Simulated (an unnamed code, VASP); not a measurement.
# TaC (Tantalcarbide): VASP beside the unnamed code, part 2 of 2

One calculation is typed for both programs; each brings its own data sets and cutoff. How far apart do they land? The cell is taken from a series of VASP runs on this material, whose earlier steps may have relaxed, scaled or displaced it; both programs get it as it stands.

VASP 6.6.1 and the unnamed code.

So far. Step 4 (Comparison): The walks stopped with -0.01 GPa left in the unnamed code and 0.02 GPa in VASP; each walk ends within a tolerance, so the volume difference is uncertain by about these residues over the bulk modulus, most in soft cells.

## Step 5: VASP: relaxation of cell and atoms, PBEsol, spin-orbit coupling

Level of this step: PBEsol, spin-orbit coupling; plane waves and PAW (Ta_pv, C) (VASP).

The relaxed volume is the usual yardstick between codes: its relative difference is about their pressure difference at one cell divided by the bulk modulus. The cell compared in this pair holds 21.96 Å³, against 21.51 Å³ for the pair before.

The input, INCAR:

```
SYSTEM = TaC
PREC = Accurate
ENCUT = 520
EDIFF = 1E-06
NELM = 100
ISMEAR = 1
SIGMA = 0.15
LREAL = .FALSE.
ALGO = Normal
GGA = PS
LNONCOLLINEAR = .TRUE.
MAGMOM = 0 0 0 0 0 0
NBANDS = 26
GGA_COMPAT = .FALSE.
LASPH = .TRUE.
LSORBIT = .TRUE.
LMAXMIX = 4
LORBIT = 11
LWAVE = .FALSE.
LCHARG = .FALSE.
KPAR = 4
IBRION = 2
NSW = 50
ISIF = 3
EDIFFG = -0.006
```

The input, POSCAR:

```
TaC
1.0
    0.0000000000      2.2224931908      2.2224931908
    2.2224931908      0.0000000000      2.2224931908
    2.2224931908      2.2224931908      0.0000000000
Ta C
1 1
Direct
    0.0000000000      0.0000000000      0.0000000000
    0.5000000000      0.5000000000      0.5000000000
```

The input, KPOINTS:

```
Automatic mesh
0
Gamma
14 14 14
0 0 0
```

The projector-augmented-wave data sets are Ta_pv and C (PBE family, release 64).

The run is started by

```console
> mpirun -np 4 vasp_ncl
```

Numbers of over 12 decimals in the logs are rounded to 6 here.

Log:

```text
[banner, memory and clock lines left out]
running    4 mpi-ranks, on    1 nodes
[...]
[... a notice as in an earlier step ...]

 LDA part: xc-table for (Slater+PW92), standard interpolation
 POSCAR, INCAR and KPOINTS ok, starting setup
[...]
entering main loop
       N       E                     dE             d eps       ncg     rms          rms(c)
DAV:   1     0.113945342503E+03    0.11395E+03   -0.78074E+03  5408   0.119E+03
DAV:   2    -0.217059259355E+02   -0.13565E+03   -0.12886E+03  6450   0.357E+02
DAV:   3    -0.273761756996E+02   -0.56702E+01   -0.55766E+01  6626   0.672E+01
DAV:   4    -0.274402309183E+02   -0.64055E-01   -0.63856E-01  6220   0.726E+00
[...]
DAV:  11    -0.241745265781E+02    0.84621E-04   -0.24996E-04  6128   0.172E-01    0.148E-02
DAV:  12    -0.241745218572E+02    0.47208E-05   -0.18042E-05  6334   0.445E-02    0.880E-03
DAV:  13    -0.241745213926E+02    0.46469E-06   -0.96160E-07  4290   0.102E-02
   1 F= -.24174521E+02 E0= -.24174300E+02  d E =-.241745E+02  mag=     0.0000    -0.0000     0.0000
[...]
reached required accuracy - stopping structural energy minimisation
```

OUTCAR, selected parts (step 5):

```text
  Total       -0.0043977     -0.0043977     -0.0043977      0.0000000      0.0000000      0.0000000
  in kB       -0.3209094     -0.3209094     -0.3209094      0.0000000      0.0000000      0.0000000
  external PRESSURE =      -0.3209094 kB  Pullay stress =       0.0000000 kB

 POSITION                                       TOTAL-FORCE (eV/Angst)
 -----------------------------------------------------------------------------------
      0.00000      0.00000      0.00000         0.000000      0.000000     -0.000000
      2.22249      2.22249      2.22249        -0.000000      0.000000      0.000000
 -----------------------------------------------------------------------------------
    total drift:                                0.000000     -0.000000     -0.000000

  FREE ENERGIE OF THE ION-ELECTRON SYSTEM (eV)
  ---------------------------------------------------
  free  energy   TOTEN  =       -24.1745213926 eV

  energy  without entropy=      -24.1738576062  energy(sigma->0) =      -24.17430013

 magnetization (x)
# of ion       s       p       d       tot
------------------------------------------
    1        0.000   0.000   0.000   0.000
    2        0.000   0.000   0.000   0.000
--------------------------------------------------
tot          0.000   0.000   0.000   0.000

 magnetization (y)
# of ion       s       p       d       tot
------------------------------------------
    1        0.000   0.000  -0.000  -0.000
    2        0.000   0.000   0.000   0.000
--------------------------------------------------
tot          0.000   0.000  -0.000   0.000

 magnetization (z)
# of ion       s       p       d       tot
------------------------------------------
    1        0.000   0.000   0.000   0.000
    2       -0.000   0.000   0.000  -0.000
--------------------------------------------------
tot          0.000   0.000   0.000   0.000

[... 1 part as in an earlier step ...]

[... 3 further parts left out ...]
[key lines of the parts left out:]
E-fermi :   8.3758
```

## Step 6: unnamed code: relaxation of cell and atoms, PBEsol, spin-orbit coupling

The same cell, functional, mesh and smearing now go to the unnamed code, which takes its cutoff from its data sets.

The cell is taken from a series of VASP runs on this material, whose earlier steps may have relaxed, scaled or displaced it; both programs get it as it stands.

The input, input.yaml:

```yaml
crystal:
  lattice:
    - [0.0, 2.2224931908, 2.2224931908]
    - [2.2224931908, 0.0, 2.2224931908]
    - [2.2224931908, 2.2224931908, 0.0]
  atoms:
    - { symbol: Ta, position: [0.0, 0.0, 0.0] }
    - { symbol: C, position: [0.5, 0.5, 0.5] }
hamiltonian:
  xc: pbesol
  pseudopotentials: { kind: paw_fr }
magnetization:
  noncollinear: true
  spin_orbit: true
kpoints:
  mp_grid: { grid: [14, 14, 14] }
scf:
  occupations: { method: methfessel_paxton, width: 0.15 }
relax:
  f_tol: 0.01
  max_steps: 60
  cell: { stress_tol: 0.05 }
output:
  forces: true
  stress: true
```

The run is started by

```console
> dft run input.yaml --threads 4 --pin off --max-ram 9216MiB --backend cpu --events-out ev --progress --plain --runs-dir out
```

Log:

```text
[...]
non-collinear run that drives no moment, with spin-orbit: no starting moment large enough to seed its density (crystal.atoms[].spin), no starting occupations that ask for one, no magnetisation constraint and no magnetic field, so the semilocal B_xc is pinned to zero
Crystal: 2 atoms, lattice volume = 21.956 Å³
[...]
-0.000000      -0.000000      -0.020481
  P = ⅓ Tr σ = -0.0205 GPa (-0.205 kbar)
--- Relaxed structure (3 steps of the walk, 3 accepted, 1 SCFs on fresh bases) ---
[...]
cell:  # Å, volume = 21.8534 Å³
    - [0, 2.219030, 2.219030]
    - [2.219030, 0, 2.219030]
    - [2.219030, 2.219030, 0]
  atoms:
    - { symbol: Ta, position: [0, 0, 0] }
    - { symbol: C, position: [0.500000, 0.500000, 0.500000] }
[key lines of the parts left out:]
SCF converged after 5 iterations
Magnetization: |M| = 0.0000 μB,  M = (+0.0000, +0.0000, +0.0000) μB
Free energy (F): -10076.636456 eV
Fermi energy:    20.193604 eV
```

It took 11 s on 4 threads of Intel Xeon Platinum 8375C at 2.90GHz (Ice Lake), shared host; peak memory 0.51 GiB.

## Step 7: Differences

What differs besides the data sets and the points named for the pairs above, as far as they apply: spin-orbit coupling enters by fully relativistic files in the unnamed code and inside the spheres in VASP; the data sets hold 17 valence electrons in the unnamed code (fully relativistic PAW (standard-fr) files) and 15 in VASP. Total energies have different zeros and are not compared.

Both answers:

| quantity | unnamed code | VASP | difference |
| --- | --- | --- | --- |
| volume (Å³) | 21.85 | 21.96 | -0.47 % |
| edge a after relaxation, in the typed setting (Å) | 3.138 | 3.143 | -0.16 % |

The walks stopped with -0.02 GPa left in the unnamed code and -0.03 GPa in VASP; each walk ends within a tolerance, so the volume difference is uncertain by about these residues over the bulk modulus, most in soft cells.

## Step 8: Summary of results

```yaml
difference_in_volume_relaxation_of_cell_and_atoms_pbesol_with_d3_bj: -0.25 %
difference_in_volume_relaxation_of_cell_and_atoms_pbesol_spin_orbit_coupling: -0.47 %
```

What this shows: The difference in volume is -0.47 % (relaxation of cell and atoms, PBEsol, spin-orbit coupling), within the 1.2 % picked in this series as the mark of a large difference, as far as the stopping tolerances let one tell. Such differences can come from data sets, numerical settings and the points named under the comparisons, not from the functional's error against experiment.

[Lines on the potential files, build, host, timing and source positions are cut from VASP's logs without a mark.]

[Logs are printed without paths, hosts, clocks, repeated set-up lines and the standing remarks that a program may print on its own settings, such as how far it seeks lower states.]

[Hosts, paths, dates, database ids (printed as entryN), source tags and the programs' standing remarks are cut or masked in the printed files.]
